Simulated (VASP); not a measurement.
# Be2C (Fm-3m) in VASP: single point with PBEsol

Aim: the single point of Be2C with PBEsol.

All numbers are computed with VASP 6.6.1; they aren't measurements. Logs are shortened: lines on timing, memory, paths and dates and some standing lists are left out, and cuts for length are marked.

## (1) The cell of the first run

It takes space group Fm-3m (No. 225, cubic). Conventional cell: a = 4.325 Å, b = 4.325 Å, c = 4.325 Å, α = 90.00°, β = 90.00°, γ = 90.00°. Within 2.5 Å of Be (site symmetry -43m) lie 4 C at 1.87 Å and 6 Be at 2.16 Å. C (site symmetry m-3m) has 8 Be at 1.87 Å within 2.5 Å.

## (2) Single point, PBEsol

Input file INCAR:

```
SYSTEM = Be2C
PREC = Accurate ; ENCUT = 600
EDIFF = 1E-6 ; ISMEAR = 0
SIGMA = 0.1 ; LREAL = .False.
LASPH = .True. ; NELM = 120
ALGO = Normal ; ISIF = 2
LWAVE = .False. ; LCHARG = .True.
GGA = PS ; LELF = .True.
LVHAR = .True. ; NBANDS = 11
GGA_COMPAT = .False.
```

Input file KPOINTS:

```
regular mesh
0
Gamma
  8 8 8
  0 0 0
```

Input file POSCAR:

```
Be2C
1.0
    0.0000000000      2.1622559729      2.1622559729
    2.1622559729      0.0000000000      2.1622559729
    2.1622559729      2.1622559729      0.0000000000
Be C
2 1
Direct
    0.7500000000      0.7500000000      0.7500000000
    0.2500000000      0.2500000000      0.2500000000
    0.0000000000      0.0000000000      0.0000000000
```

Potentials or basis: VASP PAW PBE potentials, release 64 (Be, C).

Launch:

```console
$ cat potpaw_PBE.64/Be/POTCAR potpaw_PBE.64/C/POTCAR > POTCAR
$ mpirun -np 1 vasp_std > vasp.out
```

OUTCAR:

```text
SYSTEM = Be2C
   PREC = Accurate
   ENCUT = 600
   EDIFF = 1E-6
   ISMEAR = 0
   LREAL = .False.
   LASPH = .True.
   NELM = 120
   ISIF = 2
   GGA = PS

 ion  position               nearest neighbor table
   1  0.750  0.750  0.750-   3 1.87   3 1.87   3 1.87   3 1.87   2 2.16   2 2.16   2 2.16   2 2.16
                             2 2.16   2 2.16
   2  0.250  0.250  0.250-   3 1.87   3 1.87   3 1.87   3 1.87   1 2.16   1 2.16   1 2.16   1 2.16
                             1 2.16   1 2.16
   3  0.000  0.000  0.000-   1 1.87   1 1.87   1 1.87   2 1.87   2 1.87   2 1.87   2 1.87   1 1.87

  LATTYP: Found a face centered cubic cell.
 ALAT       =     4.3245119458

  Lattice vectors:

 A1 = (   0.0000000000,   2.1622559729,   2.1622559729)
 A2 = (   2.1622559729,   0.0000000000,   2.1622559729)
 A3 = (   2.1622559729,   2.1622559729,   0.0000000000)

Analysis of symmetry for initial positions (statically):
=====================================================================
 Subroutine PRICEL returns:
 Original cell was already a primitive cell.

 Routine SETGRP: Setting up the symmetry group for a
 face centered cubic supercell.

 Subroutine GETGRP returns: Found 48 space group operations
 (whereof 48 operations were pure point group operations)
 out of a pool of 48 trial point group operations.

The static configuration has the point symmetry O_h .

Analysis of symmetry for dynamics (positions and initial velocities):
=====================================================================
 Subroutine PRICEL returns:
 Original cell was already a primitive cell.

 Routine SETGRP: Setting up the symmetry group for a
 face centered cubic supercell.

 Subroutine GETGRP returns: Found 48 space group operations
 (whereof 48 operations were pure point group operations)
 out of a pool of 48 trial point group operations.

The dynamic configuration has the point symmetry O_h .

 Subroutine INISYM returns: Found 48 space group operations
 (whereof 48 operations are pure point group operations),
 and found     1 'primitive' translations

----------------------------------------------------------------------------------------

                                     Primitive cell

  volume of cell :      20.2186

  direct lattice vectors                    reciprocal lattice vectors
     0.000000000  2.162255973  2.162255973    -0.231239967  0.231239967  0.231239967
     2.162255973  0.000000000  2.162255973     0.231239967 -0.231239967  0.231239967
     2.162255973  2.162255973  0.000000000     0.231239967  0.231239967 -0.231239967

  length of vectors
     3.057891722  3.057891722  3.057891722     0.400519372  0.400519372  0.400519372

  position of ions in fractional coordinates (direct lattice)
     0.750000000  0.750000000  0.750000000
     0.250000000  0.250000000  0.250000000
     0.000000000  0.000000000  0.000000000
[... 94 lines left out ...]
   EFERMI_NEDOS =   21; number of points for ismear=-14 and -15
   IALGO  =     38    algorithm
   IMIX   =      4    mixing-type and parameters
     AMIX     =   0.40;   BMIX     =  1.00
     AMIX_MAG =   1.60;   BMIX_MAG =  1.00
  volume/ion in A,a.u.               =       6.74        45.48
  Fermi-wavevector in a.u.,A,eV,Ry     =   1.201861  2.271189 19.653219  1.444471
  Thomas-Fermi vector in A             =   2.337659
   LORBIT       =      0    0 simple, 1 ext, 2 COOP (PROOUT), +10 PAW based schemes
   GGA     = PS    functional components
   LHFCALC =     F    Hartree Fock is set to
   AEXX    =    0.0000 exact exchange contribution
   IVDW    =     0    specifies the selected vdW correction
   LEPSILON=     F    determine dielectric tensor
   LRPA    =     F    only Hartree local field effects (RPA)
 non-spin polarized calculation
 Gauss-broadening in eV      SIGMA  =   0.10
  energy-cutoff  :      600.00
  volume of cell :       20.22
 maximum number of plane-waves:       692
   NGX = 13   NGY = 13   NGZ = 13

 number of electron       8.0000000 magnetization

 Free energy of the ion-electron system (eV)
  ---------------------------------------------------
  ext. energy  EPLUGINS =         0.00000000
  ---------------------------------------------------
  free energy    TOTEN  =       -18.41203027 eV

  energy without entropy =      -18.41203027  energy(sigma->0) =      -18.41203027

 E-fermi :   8.1377     XC(G=0): -11.5261

 val. band max:        7.7250383169   @ k =   0.0000   0.0000   0.0000
 cond. band min:       8.7862173248   @ k =   0.5000   0.5000   0.0000
 fundamental gap:      1.0611790079
 Fermi energy:         8.1376594739

 k-point     1 :       0.0000    0.0000    0.0000
  band No.  band energies     occupation
      1      -7.3334      2.00000
      2       7.7250      2.00000
      3       7.7250      2.00000
      4       7.7250      2.00000
      5      11.8164      0.00000
      6      11.8164      0.00000
      7      11.8164      0.00000
      8      14.4672      0.00000
      9      20.8340      0.00000
     10      20.8340      0.00000
     11      20.8340      0.00000
[... 309 lines left out ...]
 k-point    24 :      -0.3750    0.2500    0.1250
  band No.  band energies     occupation
      1      -3.9829      2.00000
      2      -0.3785      2.00000
      3       3.5845      2.00000
      4       4.3041      2.00000
      5      12.8193      0.00000
      6      14.2962      0.00000
      7      17.5101      0.00000
      8      18.3218      0.00000
      9      19.8167      0.00000
     10      21.4070      0.00000
     11      25.1334      0.00000

 [... further k-points ...]

------------------------ aborting loop because EDIFF is reached ----------------------------------------

  FORCE on cell =-STRESS in cart. coord.  units (eV):
  Direction    XX          YY          ZZ          XY          YZ          ZX
  --------------------------------------------------------------------------------------
  -------------------------------------------------------------------------------------
  Total       -0.1756482     -0.1756482     -0.1756482      0.0000000     -0.0000000      0.0000000
  in kB      -13.9188393    -13.9188393    -13.9188393      0.0000000     -0.0000000      0.0000000
  external PRESSURE =     -13.9188393 kB  Pullay stress =       0.0000000 kB

 VOLUME and BASIS-vectors are now :
 -----------------------------------------------------------------------------
  energy-cutoff  :      600.00
  volume of cell :       20.22
      direct lattice vectors                 reciprocal lattice vectors
     0.000000000  2.162255973  2.162255973    -0.231239967  0.231239967  0.231239967
     2.162255973  0.000000000  2.162255973     0.231239967 -0.231239967  0.231239967
     2.162255973  2.162255973  0.000000000     0.231239967  0.231239967 -0.231239967

 POSITION                                       TOTAL-FORCE (eV/Angst)
 -----------------------------------------------------------------------------------
      3.24338      3.24338      3.24338         0.000000      0.000000      0.000000
      1.08113      1.08113      1.08113        -0.000000     -0.000000     -0.000000
      0.00000      0.00000      0.00000         0.000000      0.000000      0.000000
 -----------------------------------------------------------------------------------
    total drift:                               -0.000000     -0.000000      0.000000

  FREE ENERGIE OF THE ION-ELECTRON SYSTEM (eV)
  ---------------------------------------------------
  free  energy   TOTEN  =       -18.4120302733 eV

  energy  without entropy=      -18.4120302732  energy(sigma->0) =      -18.41203027
```

OSZICAR:

```text
N       E                     dE             d eps       ncg     rms          rms(c)
DAV:   1     0.398098263277E+01    0.39810E+01   -0.42156E+03   638   0.742E+02
DAV:   2    -0.186732414058E+02   -0.22654E+02   -0.21254E+02   909   0.128E+02
DAV:   3    -0.194528040275E+02   -0.77956E+00   -0.77659E+00   859   0.176E+01
DAV:   4    -0.194571767152E+02   -0.43727E-02   -0.43720E-02   716   0.149E+00
DAV:   5    -0.194571992248E+02   -0.22510E-04   -0.22509E-04   822   0.102E-01    0.523E+00
DAV:   6    -0.184751871322E+02    0.98201E+00   -0.29118E+00   665   0.804E+00    0.210E+00
DAV:   7    -0.184247416351E+02    0.50445E-01   -0.17791E-01   772   0.276E+00    0.124E+00
DAV:   8    -0.184121997711E+02    0.12542E-01   -0.10903E-02   753   0.998E-01    0.216E-01
DAV:   9    -0.184120316209E+02    0.16815E-03   -0.33488E-04   791   0.109E-01    0.121E-01
DAV:  10    -0.184120309616E+02    0.65929E-06   -0.11762E-04   776   0.652E-02    0.800E-03
DAV:  11    -0.184120302733E+02    0.68835E-06   -0.74716E-06   715   0.154E-02
   1 F= -.18412030E+02 E0= -.18412030E+02  d E =-.133391E-10
```

Run time: 5.1 s. Hardware: 1 thread of Intel Xeon Platinum 8488C (Sapphire Rapids), shared host; peak memory 0.13 GiB.

Results:

```yaml
Free_energy: -18.4120 eV
Pressure: -1.4 GPa
Band_gap_on_the_k_mesh: 1.06 eV, indirect (least direct gap 4.09 eV)
```

Levels at points of the mesh, in eV from the valence-band top:
```
           k point  band 2  band 3  band 4  band 5  band 6  band 7
(0.00, 0.00, 0.00)    0.00    0.00    0.00    4.09    4.09    4.09
(0.50, 0.00, 0.00)   -8.79   -1.84   -1.84    4.95    4.95    7.05
(0.50, 0.50, 0.00)   -6.80   -4.77   -4.77    1.06    5.75   13.24
```

Caveat: the PAW data sets were made with another functional, which shifts forces and pressure a little. A k mesh can miss the band edges.
